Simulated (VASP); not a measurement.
# SrC2 (I4/mmm) in VASP: a series of runs

The runs below take SrC2 through single point, relaxation of cell and atoms, with PBEsol.

Program: VASP 6.6.1. These are calculated values, not measurements. Logs are shortened: lines on timing, memory, paths and dates and some standing lists are left out, and cuts for length are marked.

## 1. The cell of the first run

The structure is tetragonal, space group I4/mmm (No. 139). The conventional cell has a = 4.050 Å, b = 4.050 Å, c = 6.745 Å, α = 90.00°, β = 90.00°, γ = 90.00°. Within 3.6 Å of Sr (site symmetry 4/mmm) lie 10 C at 2.74 to 2.93 Å. Within 1.7 Å of C (site symmetry 4mm) lie 1 C at 1.26 Å.

## 2. Single point, PBEsol

INCAR

```
PREC = Accurate
ENCUT = 520
EDIFF = 1E-6
ISMEAR = 0
SIGMA = 0.02
LREAL = F
LASPH = T
NELM = 60
ALGO = Normal
ISIF = 2
LWAVE = F
LCHARG = F
GGA = PS
NBANDS = 16
```

KPOINTS

```
regular mesh
0
Gamma
  10 10 10
```

POSCAR

```
SrC2
1.0
   -2.0249814334      2.0249814334      3.3722965136
    2.0249814334     -2.0249814334      3.3722965136
    2.0249814334      2.0249814334     -3.3722965136
Sr C
1 2
Direct
    0.0000000000      0.0000000000      0.0000000000
    0.4065876533      0.4065876533      0.0000000000
    0.5934123467      0.5934123467      0.0000000000
```

Potentials or basis: VASP PAW PBE potentials, release 64 (Sr_sv, C).

Launch:

```console
cat potpaw_PBE.64/Sr_sv/POTCAR potpaw_PBE.64/C/POTCAR > POTCAR
mpirun -np 1 vasp_std > vasp.out
```

OUTCAR:

```text
PREC = Accurate
   ENCUT = 520
   EDIFF = 1E-6
   ISMEAR = 0
   LREAL = F
   LASPH = T
   NELM = 60
   ISIF = 2
   GGA = PS

 ion  position               nearest neighbor table
   1  0.000  0.000  0.000-   2 2.74   3 2.74   3 2.93   2 2.93   3 2.93   3 2.93   3 2.93   2 2.93
                             2 2.93   2 2.93
   2  0.407  0.407  0.000-   3 1.26   1 2.74   1 2.93   1 2.93   1 2.93   1 2.93
   3  0.593  0.593  0.000-   2 1.26   1 2.74   1 2.93   1 2.93   1 2.93   1 2.93

  LATTYP: Found a body centered tetragonal cell.
 ALAT       =     4.0499628668
 C/A-ratio  =     1.6653468807

  Lattice vectors:

 A1 = (  -2.0249814334,   2.0249814334,   3.3722965136)
 A2 = (   2.0249814334,  -2.0249814334,   3.3722965136)
 A3 = (   2.0249814334,   2.0249814334,  -3.3722965136)

Analysis of symmetry for initial positions (statically):
=====================================================================
 Subroutine PRICEL returns:
 Original cell was already a primitive cell.

 Routine SETGRP: Setting up the symmetry group for a
 body centered tetragonal supercell.

 Subroutine GETGRP returns: Found 16 space group operations
 (whereof 16 operations were pure point group operations)
 out of a pool of 16 trial point group operations.

The static configuration has the point symmetry D_4h.

Analysis of symmetry for dynamics (positions and initial velocities):
=====================================================================
 Subroutine PRICEL returns:
 Original cell was already a primitive cell.

 Routine SETGRP: Setting up the symmetry group for a
 body centered tetragonal supercell.

 Subroutine GETGRP returns: Found 16 space group operations
 (whereof 16 operations were pure point group operations)
 out of a pool of 16 trial point group operations.

The dynamic configuration has the point symmetry D_4h.

 Subroutine INISYM returns: Found 16 space group operations
 (whereof 16 operations are pure point group operations),
 and found     1 'primitive' translations

----------------------------------------------------------------------------------------

                                     Primitive cell

  volume of cell :      55.3131

  direct lattice vectors                    reciprocal lattice vectors
    -2.024981433  2.024981433  3.372296514     0.000000000  0.246915844  0.148266915
     2.024981433 -2.024981433  3.372296514     0.246915844  0.000000000  0.148266915
     2.024981433  2.024981433 -3.372296514     0.246915844  0.246915844  0.000000000

  length of vectors
     4.424192964  4.424192964  4.424192964     0.288011306  0.288011306  0.349191736

  position of ions in fractional coordinates (direct lattice)
     0.000000000  0.000000000  0.000000000
     0.406587653  0.406587653  0.000000000
     0.593412347  0.593412347  0.000000000

  ion indices of the primitive-cell ions
   primitive index   ion index
                 1           1
                 2           2
                 3           3

----------------------------------------------------------------------------------------

 KPOINTS: regular mesh

Automatic generation of k-mesh.
 Grid dimensions read from file:
 generate k-points for:   10   10   10

 Generating k-lattice:

  Cartesian coordinates                     Fractional coordinates (reciprocal lattice)
     0.000000000  0.024691584  0.014826691     0.100000000 -0.000000000  0.000000000
     0.024691584  0.000000000  0.014826691    -0.000000000  0.100000000  0.000000000
     0.024691584  0.024691584  0.000000000     0.000000000  0.000000000  0.100000000

  Length of vectors
     0.028801131  0.028801131  0.034919174

  Shift w.r.t. Gamma in fractional coordinates (k-lattice)
     0.000000000  0.000000000  0.000000000

 Subroutine IBZKPT returns following result:
 ===========================================

 Found    102 irreducible k-points:

 Following reciprocal coordinates:
            Coordinates               Weight
  0.000000  0.000000  0.000000      1.000000
  0.100000 -0.000000  0.000000      8.000000
  0.200000 -0.000000  0.000000      8.000000
  0.300000  0.000000  0.000000      8.000000
  0.400000  0.000000  0.000000      8.000000
  0.500000  0.000000  0.000000      4.000000
[... 16 lines left out ...]
  0.300000  0.300000  0.000000      8.000000
  0.400000  0.300000 -0.000000     16.000000
 [... further k-points ...]
   k-points           NKPTS =    102   k-points in BZ     NKDIM =    102   number of bands    NBANDS=     16
   number of dos      NEDOS =    301   number of ions     NIONS =      3
   total plane-waves  NPLWV =  46656
   dimension x,y,z NGX =    36 NGY =   36 NGZ =   36
   dimension x,y,z NGXF=    72 NGYF=   72 NGZF=   72
   ions per type =               1   2
   NGX,Y,Z   is equivalent  to a cutoff of  13.53, 13.53, 13.53 a.u.
   NGXF,Y,Z  is equivalent  to a cutoff of  27.06, 27.06, 27.06 a.u.
 SYSTEM =  unknown system
   PREC   = accura    normal or accurate (medium, high low for compatibility)
   ISTART =      0    job   : 0-new  1-cont  2-samecut
   ICHARG =      2    charge: 1-file 2-atom 10-const
   ISPIN  =      1    spin polarized calculation?
   LNONCOLLINEAR =      F non collinear calculations
   LSORBIT =      F    spin-orbit coupling
   LASPH  =      T    aspherical Exc in radial PAW
   ENCUT  =  520.0 eV  38.22 Ry    6.18 a.u.   8.23  8.23  8.23*2*pi/ulx,y,z
   NELM   =     60;   NELMIN=  2; NELMDL= -5     # of ELM steps
   EDIFF  = 0.1E-05   stopping-criterion for ELM
   LREAL  =      F    real-space projection
   EDIFFG = 0.1E-04   stopping-criterion for IOM
   NSW    =      0    number of steps for IOM
   IBRION =     -1    ionic relax: 0-MD 1-quasi-New 2-CG
   NFREE  =      0    steps in history (QN), initial steepest desc. (CG)
   ISIF   =      2    stress and relaxation
   ISYM   =      2    0-nonsym 1-usesym 2-fastsym
   POTIM  = 0.5000    time-step for ionic-motion
   TEBEG  =    0.0;   TEEND  =   0.0 temperature during run
   PSTRESS=    0.0 pullay stress
   NELECT =      18.0000    total number of electrons
   NUPDOWN=      -1.0000    fix difference up-down
   EMIN   =  10.00;   EMAX   =-10.00  energy-range for DOS
   EFERMI =   0.00;   METHOD = LEGACY
   ISMEAR =     0;   SIGMA  =   0.02  broadening in eV -4-tet -1-fermi 0-gaus
   EFERMI_NEDOS =   21; number of points for ismear=-14 and -15
   IALGO  =     38    algorithm
   IMIX   =      4    mixing-type and parameters
     AMIX     =   0.40;   BMIX     =  1.00
     AMIX_MAG =   1.60;   BMIX_MAG =  1.00
  volume/ion in A,a.u.               =      18.44       124.42
  Fermi-wavevector in a.u.,A,eV,Ry     =   1.126047  2.127920 17.251930  1.267981
  Thomas-Fermi vector in A             =   2.262727
   LORBIT       =      0    0 simple, 1 ext, 2 COOP (PROOUT), +10 PAW based schemes
   GGA     = PS    functional components
   LHFCALC =     F    Hartree Fock is set to
   AEXX    =    0.0000 exact exchange contribution
   IVDW    =     0    specifies the selected vdW correction
   LEPSILON=     F    determine dielectric tensor
   LRPA    =     F    only Hartree local field effects (RPA)
 non-spin polarized calculation
 Gauss-broadening in eV      SIGMA  =   0.02
  energy-cutoff  :      520.00
  volume of cell :       55.31
 maximum number of plane-waves:      1517
 NGX is ok and might be reduce to    36
   NGX = 17   NGY = 17   NGZ = 17

 number of electron      18.0000000 magnetization

 Free energy of the ion-electron system (eV)
  ---------------------------------------------------
  ext. energy  EPLUGINS =         0.00000000
  ---------------------------------------------------
  free energy    TOTEN  =       -20.82844917 eV

  energy without entropy =      -20.82844917  energy(sigma->0) =      -20.82844917

 E-fermi :   0.8769     XC(G=0):  -9.2977

 val. band max:        0.7765563164   @ k =  -0.4000  -0.4000   0.4000
 cond. band min:       2.1833038429   @ k =   0.5000   0.5000   0.0000
 fundamental gap:      1.4067475265
 Fermi energy:         0.8768970432

 k-point     1 :       0.0000    0.0000    0.0000
  band No.  band energies     occupation
      1     -32.2549      2.00000
      2     -14.2671      2.00000
      3     -14.2671      2.00000
      4     -14.1591      2.00000
      5     -11.6913      2.00000
      6      -1.5620      2.00000
[... 8 lines left out ...]
     15      10.5297      0.00000
     16      10.7339      0.00000

 k-point     2 :       0.1000   -0.0000    0.0000
  band No.  band energies     occupation
      1     -32.2530      2.00000
      2     -14.3201      2.00000
      3     -14.2660      2.00000
      4     -14.1689      2.00000
      5     -11.6220      2.00000
      6      -1.9852      2.00000
[... 8 lines left out ...]
     15      10.4331      0.00000
     16      10.8937      0.00000

 k-point     3 :       0.2000   -0.0000    0.0000
  band No.  band energies     occupation
      1     -32.2481      2.00000
      2     -14.4543      2.00000
      3     -14.2629      2.00000
      4     -14.1871      2.00000
      5     -11.4515      2.00000
      6      -2.4093      2.00000
[... 8 lines left out ...]
     15      10.0232      0.00000
     16      10.2997      0.00000

 k-point     4 :       0.3000    0.0000    0.0000
  band No.  band energies     occupation
      1     -32.2421      2.00000
      2     -14.6053      2.00000
      3     -14.2590      2.00000
      4     -14.2061      2.00000
      5     -11.2575      2.00000
      6      -2.7641      2.00000
[... 8 lines left out ...]
     15       9.1979      0.00000
     16       9.7675      0.00000

 k-point     5 :       0.4000    0.0000    0.0000
  band No.  band energies     occupation
      1     -32.2372      2.00000
      2     -14.7170      2.00000
      3     -14.2558      2.00000
      4     -14.2208      2.00000
      5     -11.1102      2.00000
      6      -3.0044      2.00000
[... 8 lines left out ...]
     15       9.1364      0.00000
     16       9.7110      0.00000

 k-point     6 :       0.5000    0.0000    0.0000
  band No.  band energies     occupation
      1     -32.2353      2.00000
      2     -14.7577      2.00000
      3     -14.2546      2.00000
      4     -14.2263      2.00000
      5     -11.0557      2.00000
      6      -3.0900      2.00000
[... 8 lines left out ...]
     15       9.5217      0.00000
     16       9.6240      0.00000

 k-point     7 :       0.1000    0.1000    0.0000
  band No.  band energies     occupation
      1     -32.2506      2.00000
      2     -14.3536      2.00000
      3     -14.2897      2.00000
      4     -14.1841      2.00000
      5     -11.5497      2.00000
      6      -2.3642      2.00000
[... 8 lines left out ...]
     15      10.1561      0.00000
     16      10.3720      0.00000

 k-point     8 :       0.2000    0.1000    0.0000
  band No.  band energies     occupation
      1     -32.2455      2.00000
      2     -14.4709      2.00000
      3     -14.2971      2.00000
      4     -14.2005      2.00000
      5     -11.4013      2.00000
      6      -2.6855      2.00000
[... 8 lines left out ...]
     15       9.2926      0.00000
     16       9.9912      0.00000

 k-point     9 :       0.3000    0.1000    0.0000
  band No.  band energies     occupation
      1     -32.2397      2.00000
      2     -14.6061      2.00000
      3     -14.2922      2.00000
      4     -14.2167      2.00000
      5     -11.2425      2.00000
      6      -2.9172      2.00000
[... 8 lines left out ...]
     15       9.5870      0.00000
     16       9.7917      0.00000
[... 172 lines left out ...]
 k-point    19 :       0.5000    0.2000    0.0000
  band No.  band energies     occupation
      1     -32.2314      2.00000
      2     -14.6676      2.00000
      3     -14.3369      2.00000
      4     -14.2349      2.00000
      5     -11.2077      2.00000
      6      -2.7419      2.00000
[... 8 lines left out ...]
     15       9.8651      0.00000
     16       9.9253      0.00000

 k-point    20 :      -0.4000    0.2000    0.0000
  band No.  band energies     occupation
      1     -32.2341      2.00000
      2     -14.6313      2.00000
      3     -14.3333      2.00000
      4     -14.2189      2.00000
      5     -11.2474      2.00000
      6      -2.4863      2.00000
[... 8 lines left out ...]
     15      10.1196      0.00000
     16      10.4459      0.00000

 k-point    21 :      -0.3000    0.2000    0.0000
  band No.  band energies     occupation
      1     -32.2389      2.00000
      2     -14.5517      2.00000
      3     -14.3366      2.00000
      4     -14.1993      2.00000
      5     -11.3157      2.00000
      6      -2.1543      2.00000
[... 8 lines left out ...]
     15       9.9245      0.00000
     16      10.3650      0.00000

 k-point    22 :      -0.2000    0.2000    0.0000
  band No.  band energies     occupation
      1     -32.2441      2.00000
      2     -14.4713      2.00000
      3     -14.3278      2.00000
      4     -14.1842      2.00000
      5     -11.3922      2.00000
      6      -1.8148      2.00000
[... 8 lines left out ...]
     15       9.4071      0.00000
     16      10.4145      0.00000

 k-point    23 :       0.3000    0.3000    0.0000
  band No.  band energies     occupation
      1     -32.2311      2.00000
      2     -14.5492      2.00000
      3     -14.4350      2.00000
      4     -14.2420      2.00000
      5     -11.2765      2.00000
      6      -2.8438      2.00000
[... 8 lines left out ...]
     15       9.7452      0.00000
     16      10.1722      0.00000

 k-point    24 :       0.4000    0.3000   -0.0000
  band No.  band energies     occupation
      1     -32.2282      2.00000
      2     -14.5663      2.00000
      3     -14.4327      2.00000
      4     -14.2472      2.00000
      5     -11.3165      2.00000
      6      -2.6576      2.00000
[... 8 lines left out ...]
     15       9.8067      0.00000
     16      10.1118      0.00000

 [... further k-points ...]

------------------------ aborting loop because EDIFF is reached ----------------------------------------

  FORCE on cell =-STRESS in cart. coord.  units (eV):
  Direction    XX          YY          ZZ          XY          YZ          ZX
  --------------------------------------------------------------------------------------
  -------------------------------------------------------------------------------------
  Total        0.0633148      0.0633148      0.2534251      0.0000000      0.0000000      0.0000000
  in kB        1.8339532      1.8339532      7.3406133      0.0000000      0.0000000      0.0000000
  external PRESSURE =       3.6695066 kB  Pullay stress =       0.0000000 kB

 VOLUME and BASIS-vectors are now :
 -----------------------------------------------------------------------------
  energy-cutoff  :      520.00
  volume of cell :       55.31
      direct lattice vectors                 reciprocal lattice vectors
    -2.024981433  2.024981433  3.372296514     0.000000000  0.246915844  0.148266915
     2.024981433 -2.024981433  3.372296514     0.246915844  0.000000000  0.148266915
     2.024981433  2.024981433 -3.372296514     0.246915844  0.246915844  0.000000000

 POSITION                                       TOTAL-FORCE (eV/Angst)
 -----------------------------------------------------------------------------------
      0.00000      0.00000      0.00000         0.000000      0.000000     -0.000000
      0.00000      0.00000      2.74227        -0.000000     -0.000000     -0.136621
      0.00000      0.00000      4.00232        -0.000000     -0.000000      0.136621
 -----------------------------------------------------------------------------------
    total drift:                               -0.000000     -0.000000      0.000000

  FREE ENERGIE OF THE ION-ELECTRON SYSTEM (eV)
  ---------------------------------------------------
  free  energy   TOTEN  =       -20.8284491673 eV

  energy  without entropy=      -20.8284491673  energy(sigma->0) =      -20.82844917
```

Run time: 54 s. Hardware: 1 thread of Intel Xeon Platinum 8488C (Sapphire Rapids), shared host; peak memory 0.26 GiB.

Results:

```
Free energy            : -20.8284 eV
Pressure               : 0.4 GPa
Largest force          : 0.137 eV/Å
Band gap on the k mesh : 1.41 eV (least direct gap 2.26 eV)
```

Forces on the atoms (eV/Å):
```
Sr   0.000  0.000  0.000
C    0.000  0.000 -0.137
C    0.000  0.000  0.137
```

Caveat: the PAW data sets were made with another functional, which shifts forces and pressure a little. A k mesh can miss the band edges.

## 3. Relaxation of cell and atoms, PBEsol

This run uses another cell than the first one, of 19.28 Å³/atom.

INCAR

```
SYSTEM = SrC2
PREC     = Accurate       ! precision mode
ENCUT    = 600            ! plane-wave cutoff, eV
EDIFF    = 1E-6           ! SCF threshold, eV
ISMEAR   = 0              ! smearing method
SIGMA    = 0.02           ! smearing width, eV
LREAL    = .FALSE.        ! projectors in reciprocal space
LASPH    = .TRUE.         ! aspherical terms in the spheres
NELM     = 80             ! most SCF steps
ALGO     = Normal         ! electronic algorithm
ISIF     = 3              ! what is computed and relaxed
LWAVE    = .FALSE.        ! write WAVECAR
LCHARG   = .FALSE.        ! write CHGCAR
GGA      = PS             ! functional
IBRION   = 2              ! ionic algorithm
NSW      = 70             ! ionic steps
EDIFFG   = -0.005         ! ionic threshold
```

KPOINTS

```
Automatic mesh
0
G
  10 10 10
  0 0 0
```

POSCAR

```
SrC2
1.0
   -2.0615897783      2.0615897783      3.4028562434
    2.0615897783     -2.0615897783      3.4028562434
    2.0615897783      2.0615897783     -3.4028562434
Sr C
1 2
Direct
    0.0000000000      0.0000000000      0.0000000000
    0.4073486951      0.4073486951      0.0000000000
    0.5926513049      0.5926513049      0.0000000000
```

Potentials or basis: VASP PAW PBE potentials, release 64 (Sr_sv, C).

Launch:

```console
cat potpaw_PBE.64/Sr_sv/POTCAR potpaw_PBE.64/C/POTCAR > POTCAR
mpirun -np 1 vasp_std > vasp.out
```

Wall time 5.4 min (1 thread of Intel Xeon Platinum 8488C (Sapphire Rapids), shared host); peak memory 0.28 GiB.

The run converged. Its results:

* Free energy: -20.8320 eV
* Relaxed volume: 18.49 Å³/atom
* Relaxed cell: a = 4.428 Å, b = 4.428 Å, c = 4.428 Å, α = 125.51°, β = 125.51°, γ = 80.70°
* Space group after relaxing (to 0.1 Å): I4/mmm (No. 139)
* Energy gained by relaxing: 5.2 meV/atom
* Ionic steps: 17
* Pressure after relaxing: 0.0 GPa
* Band gap on the k mesh: 1.41 eV (least direct gap 2.26 eV)

Step by step:
```tsv
step	energy change (eV)	largest force (eV/Å)	pressure (GPa)	volume (Å³)
1	0.0000	0.1861	-1.78	57.85
2	-0.0126	0.5084	-1.04	56.08
3	-0.0126	0.5378	-1.00	56.00
4	-0.0130	0.4509	0.99	55.07
5	-0.0151	0.0314	0.01	55.51
6	-0.0151	0.0208	0.03	55.50
7	-0.0152	0.0177	0.04	55.49
8	-0.0155	0.0087	0.06	55.43
9	-0.0153	0.0094	0.07	55.32
10	-0.0156	0.0025	0.04	55.40
11	-0.0156	0.0016	0.04	55.40
12	-0.0155	0.0037	0.07	55.36
13	-0.0156	0.0018	0.05	55.40
14	-0.0156	0.0018	0.05	55.42
15	-0.0156	0.0123	0.03	55.48
16	-0.0156	0.0106	-0.03	55.49
17	-0.0156	0.0015	-0.03	55.48
```

Final structure:
```
Sr C
1.0
    -2.02732    2.02732    3.37496
     2.02732   -2.02732    3.37496
     2.02732    2.02732   -3.37496
Sr C
1 2
Direct
  0.00000 0.00000 0.00000
  0.40653 0.40653 0.00000
  0.59347 0.59347 0.00000
```

Levels at points of the mesh, in eV from the valence-band top:
```csv
k point,band 6,band 7,band 8,band 9,band 10,band 11,band 12,band 13
"(0.00, 0.00, 0.00)",-2.35,-2.27,-0.87,-0.87,3.38,3.38,4.49,5.39
"(0.50, 0.00, 0.00)",-3.86,-2.24,-1.74,-0.36,4.76,5.84,6.48,7.10
"(0.50, 0.50, 0.00)",-2.81,-1.94,-1.20,-0.85,1.41,5.95,7.49,8.72
"(0.50, 0.50, 0.50)",-3.73,-1.25,-1.25,-0.03,3.22,6.05,6.84,6.84
```

Caveat: the PAW data sets were made with another functional, which shifts forces and pressure a little. A k mesh can miss the band edges.
